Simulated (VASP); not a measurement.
# VCo (Pm-3m) in VASP: single point with LDA

Aim: the single point of VCo with LDA.

Everything below comes from runs of VASP 6.6.1. Logs are shortened: lines on timing, memory, paths and dates and some standing lists are left out, and cuts for length are marked.

### Step 1. The cell of the first run

It takes space group Pm-3m (No. 221, cubic). Conventional cell: a = 2.890 Å, b = 2.890 Å, c = 2.890 Å, α = 90.00°, β = 90.00°, γ = 90.00°. V (site symmetry m-3m) has 8 Co at 2.50 Å and 6 V at 2.89 Å within 3.3 Å. Within 3.3 Å of Co (site symmetry m-3m) lie 8 V at 2.50 Å and 6 Co at 2.89 Å.

### Step 2. Single point, LDA, collinear spin, ferromagnetic start

The input, INCAR:

```
ALGO     = Normal         # electronic algorithm
EDIFF    = 1E-6           # SCF threshold, eV
ENCUT    = 520            # plane-wave cutoff, eV
GGA      = CA             # functional
ISIF     = 2              # what is computed and relaxed
ISMEAR   = -1             # smearing method
ISPIN    = 2              # spin polarisation
LASPH    = True           # aspherical terms in the spheres
LCHARG   = False          # write CHGCAR
LMAXMIX  = 4              # l up to which the mixer works
LORBIT   = 11             # projections on sites
LREAL    = False          # projectors in reciprocal space
LWAVE    = False          # write WAVECAR
MAGMOM   = 0 2            # initial moments
NBANDS   = 22             # bands
NELM     = 150            # most SCF steps
PREC     = Accurate       # precision mode
SIGMA    = 0.1            # smearing width, eV
```

The input, KPOINTS:

```
k-points
0
Gamma
  14 14 14
```

The input, POSCAR:

```
VCo
1.0
    2.8904277300      0.0000000000      0.0000000000
    0.0000000000      2.8904277300      0.0000000000
    0.0000000000      0.0000000000      2.8904277300
V Co
1 1
Direct
    0.0000000000      0.0000000000      0.0000000000
    0.5000000000      0.5000000000      0.5000000000
```

Potentials or basis: VASP PAW LDA potentials, release 64 (V_sv, Co).

The run is started by

```sh
cat potpaw_LDA.64/V_sv/POTCAR potpaw_LDA.64/Co/POTCAR > POTCAR
mpirun -np 1 vasp_std > vasp.out
```

OUTCAR:

```text
EDIFF = 1E-6
   ENCUT = 520
   GGA = CA
   ISIF = 2
   ISMEAR = -1
   ISPIN = 2
   LASPH = True
   LORBIT = 11
   LREAL = False
   NELM = 150
   PREC = Accurate

 ion  position               nearest neighbor table
   1  0.000  0.000  0.000-   2 2.50   2 2.50   2 2.50   2 2.50   2 2.50   2 2.50   2 2.50   2 2.50

   2  0.500  0.500  0.500-   1 2.50   1 2.50   1 2.50   1 2.50   1 2.50   1 2.50   1 2.50   1 2.50

  LATTYP: Found a simple cubic cell.
 ALAT       =     2.8904277300

  Lattice vectors:

 A1 = (   2.8904277300,   0.0000000000,   0.0000000000)
 A2 = (   0.0000000000,   2.8904277300,   0.0000000000)
 A3 = (   0.0000000000,   0.0000000000,   2.8904277300)

Analysis of symmetry for initial positions (statically):
=====================================================================
 Subroutine PRICEL returns:
 Original cell was already a primitive cell.

 Routine SETGRP: Setting up the symmetry group for a
 simple cubic supercell.

 Subroutine GETGRP returns: Found 48 space group operations
 (whereof 48 operations were pure point group operations)
 out of a pool of 48 trial point group operations.

The static configuration has the point symmetry O_h .

Analysis of symmetry for dynamics (positions and initial velocities):
=====================================================================
 Subroutine PRICEL returns:
 Original cell was already a primitive cell.

 Routine SETGRP: Setting up the symmetry group for a
 simple cubic supercell.

 Subroutine GETGRP returns: Found 48 space group operations
 (whereof 48 operations were pure point group operations)
 out of a pool of 48 trial point group operations.

The dynamic configuration has the point symmetry O_h .

Analysis of structural, dynamic, and magnetic symmetry:
=====================================================================
 Subroutine PRICEL returns:
 Original cell was already a primitive cell.

 Routine SETGRP: Setting up the symmetry group for a
 simple cubic supercell.

 Subroutine GETGRP returns: Found 48 space group operations
 (whereof 48 operations were pure point group operations)
 out of a pool of 48 trial point group operations.

The overall configuration has the point symmetry O_h .

 Subroutine INISYM returns: Found 48 space group operations
 (whereof 48 operations are pure point group operations),
 and found     1 'primitive' translations

----------------------------------------------------------------------------------------

                                     Primitive cell

  volume of cell :      24.1483

  direct lattice vectors                    reciprocal lattice vectors
     2.890427730  0.000000000  0.000000000     0.345969557  0.000000000  0.000000000
     0.000000000  2.890427730  0.000000000     0.000000000  0.345969557  0.000000000
     0.000000000  0.000000000  2.890427730     0.000000000  0.000000000  0.345969557

  length of vectors
     2.890427730  2.890427730  2.890427730     0.345969557  0.345969557  0.345969557

  position of ions in fractional coordinates (direct lattice)
     0.000000000  0.000000000  0.000000000
     0.500000000  0.500000000  0.500000000

  ion indices of the primitive-cell ions
   primitive index   ion index
                 1           1
                 2           2

----------------------------------------------------------------------------------------

 KPOINTS: k-points

Automatic generation of k-mesh.
 Grid dimensions read from file:
 generate k-points for:   14   14   14

 Generating k-lattice:

  Cartesian coordinates                     Fractional coordinates (reciprocal lattice)
     0.024712111  0.000000000  0.000000000     0.071428571  0.000000000  0.000000000
     0.000000000  0.024712111  0.000000000     0.000000000  0.071428571  0.000000000
     0.000000000  0.000000000  0.024712111     0.000000000  0.000000000  0.071428571

  Length of vectors
     0.024712111  0.024712111  0.024712111

  Shift w.r.t. Gamma in fractional coordinates (k-lattice)
     0.000000000  0.000000000  0.000000000

 Subroutine IBZKPT returns following result:
 ===========================================

 Found    120 irreducible k-points:

 Following reciprocal coordinates:
            Coordinates               Weight
  0.000000  0.000000  0.000000      1.000000
  0.071429  0.000000  0.000000      6.000000
  0.142857  0.000000  0.000000      6.000000
  0.214286  0.000000  0.000000      6.000000
  0.285714  0.000000  0.000000      6.000000
  0.357143  0.000000  0.000000      6.000000
[... 16 lines left out ...]
  0.285714  0.214286  0.000000     24.000000
  0.357143  0.214286  0.000000     24.000000
 [... further k-points ...]
   k-points           NKPTS =    120   k-points in BZ     NKDIM =    120   number of bands    NBANDS=     22
   number of dos      NEDOS =    301   number of ions     NIONS =      2
   total plane-waves  NPLWV =  13824
   dimension x,y,z NGX =    24 NGY =   24 NGZ =   24
   dimension x,y,z NGXF=    48 NGYF=   48 NGZF=   48
   ions per type =               1   1
   NGX,Y,Z   is equivalent  to a cutoff of  13.80, 13.80, 13.80 a.u.
   NGXF,Y,Z  is equivalent  to a cutoff of  27.61, 27.61, 27.61 a.u.
 SYSTEM =  unknown system
   PREC   = accura    normal or accurate (medium, high low for compatibility)
   ISTART =      0    job   : 0-new  1-cont  2-samecut
   ICHARG =      2    charge: 1-file 2-atom 10-const
   ISPIN  =      2    spin polarized calculation?
   LNONCOLLINEAR =      F non collinear calculations
   LSORBIT =      F    spin-orbit coupling
   LASPH  =      T    aspherical Exc in radial PAW
   ENCUT  =  520.0 eV  38.22 Ry    6.18 a.u.   5.37  5.37  5.37*2*pi/ulx,y,z
   NELM   =    150;   NELMIN=  2; NELMDL= -5     # of ELM steps
   EDIFF  = 0.1E-05   stopping-criterion for ELM
   LREAL  =      F    real-space projection
   EDIFFG = 0.1E-04   stopping-criterion for IOM
   NSW    =      0    number of steps for IOM
   IBRION =     -1    ionic relax: 0-MD 1-quasi-New 2-CG
   NFREE  =      0    steps in history (QN), initial steepest desc. (CG)
   ISIF   =      2    stress and relaxation
   ISYM   =      2    0-nonsym 1-usesym 2-fastsym
   POTIM  = 0.5000    time-step for ionic-motion
   TEBEG  =    0.0;   TEEND  =   0.0 temperature during run
   PSTRESS=    0.0 pullay stress
   NELECT =      22.0000    total number of electrons
   NUPDOWN=      -1.0000    fix difference up-down
   EMIN   =  10.00;   EMAX   =-10.00  energy-range for DOS
   EFERMI =   0.00;   METHOD = LEGACY
   ISMEAR =    -1;   SIGMA  =   0.10  broadening in eV -4-tet -1-fermi 0-gaus
   EFERMI_NEDOS =   21; number of points for ismear=-14 and -15
   IALGO  =     38    algorithm
   IMIX   =      4    mixing-type and parameters
     AMIX     =   0.40;   BMIX     =  1.00
     AMIX_MAG =   1.60;   BMIX_MAG =  1.00
  volume/ion in A,a.u.               =      12.07        81.48
  Fermi-wavevector in a.u.,A,eV,Ry     =   1.587037  2.999064 34.268792  2.518685
  Thomas-Fermi vector in A             =   2.686256
   LORBIT       =     11    0 simple, 1 ext, 2 COOP (PROOUT), +10 PAW based schemes
   GGA     = CA    functional components
   LHFCALC =     F    Hartree Fock is set to
   AEXX    =    0.0000 exact exchange contribution
   IVDW    =     0    specifies the selected vdW correction
   LEPSILON=     F    determine dielectric tensor
   LRPA    =     F    only Hartree local field effects (RPA)
 spin polarized calculation
  energy-cutoff  :      520.00
  volume of cell :       24.15
 maximum number of plane-waves:       672
 NGX is ok and might be reduce to    24
   NGX = 11   NGY = 11   NGZ = 11

 number of electron      22.0000004 magnetization       1.4653565

 Free energy of the ion-electron system (eV)
  ---------------------------------------------------
  ext. energy  EPLUGINS =         0.00000000
  ---------------------------------------------------
  free energy    TOTEN  =       -18.17496909 eV

  energy without entropy =      -18.06118097  energy(sigma->0) =      -18.11807503

 E-fermi :  10.2535     XC(G=0): -13.5061

 val. band max:       10.2524813152   @ k =   0.5000   0.4286   0.4286
 cond. band min:      10.2566737508   @ k =   0.4286   0.2143   0.0000
 fundamental gap:      0.0041924356
 Fermi energy:        10.2535432368

 spin component 1

 k-point     1 :       0.0000    0.0000    0.0000
  band No.  band energies     occupation
      1     -53.6941      1.00000
      2     -27.8249      1.00000
      3     -27.8249      1.00000
      4     -27.8249      1.00000
      5       2.0485      1.00000
      6       5.7102      1.00000
[... 14 lines left out ...]
     21      30.8064      0.00000
     22      32.6131      0.00000

 k-point     2 :       0.0714    0.0000    0.0000
  band No.  band energies     occupation
      1     -53.6928      1.00000
      2     -27.8375      1.00000
      3     -27.8241      1.00000
      4     -27.8241      1.00000
      5       2.1548      1.00000
      6       5.7565      1.00000
[... 542 lines left out ...]
 k-point    24 :       0.3571    0.2143    0.0000
  band No.  band energies     occupation
      1     -53.6626      1.00000
      2     -28.0146      1.00000
      3     -27.9018      1.00000
      4     -27.8023      1.00000
      5       4.9069      1.00000
      6       6.3628      1.00000
[... 14 lines left out ...]
     21      29.1968      0.00000
     22      30.8583      0.00000

 [... further k-points ...]

 spin component 2

 k-point     1 :       0.0000    0.0000    0.0000
  band No.  band energies     occupation
      1     -53.2123      1.00000
      2     -27.3548      1.00000
      3     -27.3548      1.00000
      4     -27.3548      1.00000
      5       2.2353      1.00000
      6       6.3517      1.00000
[... 14 lines left out ...]
     21      31.1539      0.00000
     22      32.7438      0.00000

 k-point     2 :       0.0714    0.0000    0.0000
  band No.  band energies     occupation
      1     -53.2110      1.00000
      2     -27.3676      1.00000
      3     -27.3539      1.00000
      4     -27.3539      1.00000
      5       2.3418      1.00000
      6       6.4016      1.00000
[... 542 lines left out ...]
 k-point    24 :       0.3571    0.2143    0.0000
  band No.  band energies     occupation
      1     -53.1804      1.00000
      2     -27.5480      1.00000
      3     -27.4330      1.00000
      4     -27.3316      1.00000
      5       5.1539      1.00000
      6       6.9142      1.00000
[... 14 lines left out ...]
     21      29.3992      0.00000
     22      31.1275      0.00000

 [... further k-points ...]
[... 5 lines left out ...]
  --------------------------------------------------------------------------------------
  -------------------------------------------------------------------------------------
  Total       -2.2984686     -2.2984686     -2.2984686      0.0000000      0.0000000      0.0000000
  in kB     -152.4975340   -152.4975340   -152.4975340      0.0000000      0.0000000      0.0000000
  external PRESSURE =    -152.4975340 kB  Pullay stress =       0.0000000 kB

 VOLUME and BASIS-vectors are now :
 -----------------------------------------------------------------------------
  energy-cutoff  :      520.00
  volume of cell :       24.15
      direct lattice vectors                 reciprocal lattice vectors
     2.890427730  0.000000000  0.000000000     0.345969557  0.000000000  0.000000000
     0.000000000  2.890427730  0.000000000     0.000000000  0.345969557  0.000000000
     0.000000000  0.000000000  2.890427730     0.000000000  0.000000000  0.345969557

 POSITION                                       TOTAL-FORCE (eV/Angst)
 -----------------------------------------------------------------------------------
      0.00000      0.00000      0.00000         0.000000      0.000000      0.000000
      1.44521      1.44521      1.44521         0.000000      0.000000      0.000000
 -----------------------------------------------------------------------------------
    total drift:                                0.000000      0.000000     -0.000000

  FREE ENERGIE OF THE ION-ELECTRON SYSTEM (eV)
  ---------------------------------------------------
  free  energy   TOTEN  =       -18.1749690896 eV

  energy  without entropy=      -18.0611809746  energy(sigma->0) =      -18.11807503

 total charge

# of ion       s       p       d       tot
------------------------------------------
    1        2.324   6.242   3.014  11.580
    2        0.534   0.514   7.329   8.377
--------------------------------------------------
tot          2.859   6.756  10.343  19.957

 magnetization (x)

# of ion       s       p       d       tot
------------------------------------------
    1        0.001  -0.001   0.509   0.508
    2        0.017   0.016   0.886   0.919
--------------------------------------------------
tot          0.017   0.014   1.395   1.427
```

Run time: 38 s. Hardware: 1 thread of Intel Xeon 6975P-C (Granite Rapids), shared host; peak memory 0.21 GiB.

What came out:

```yaml
Free_energy: -18.1750 eV
Pressure: -15.2 GPa
Net_moment: 1.47 μB per cell
Site_moments: V +0.51; Co +0.92 μB
Valence_electrons_inside_the_program's_atomic_spheres: V 11.58; Co 8.38
```
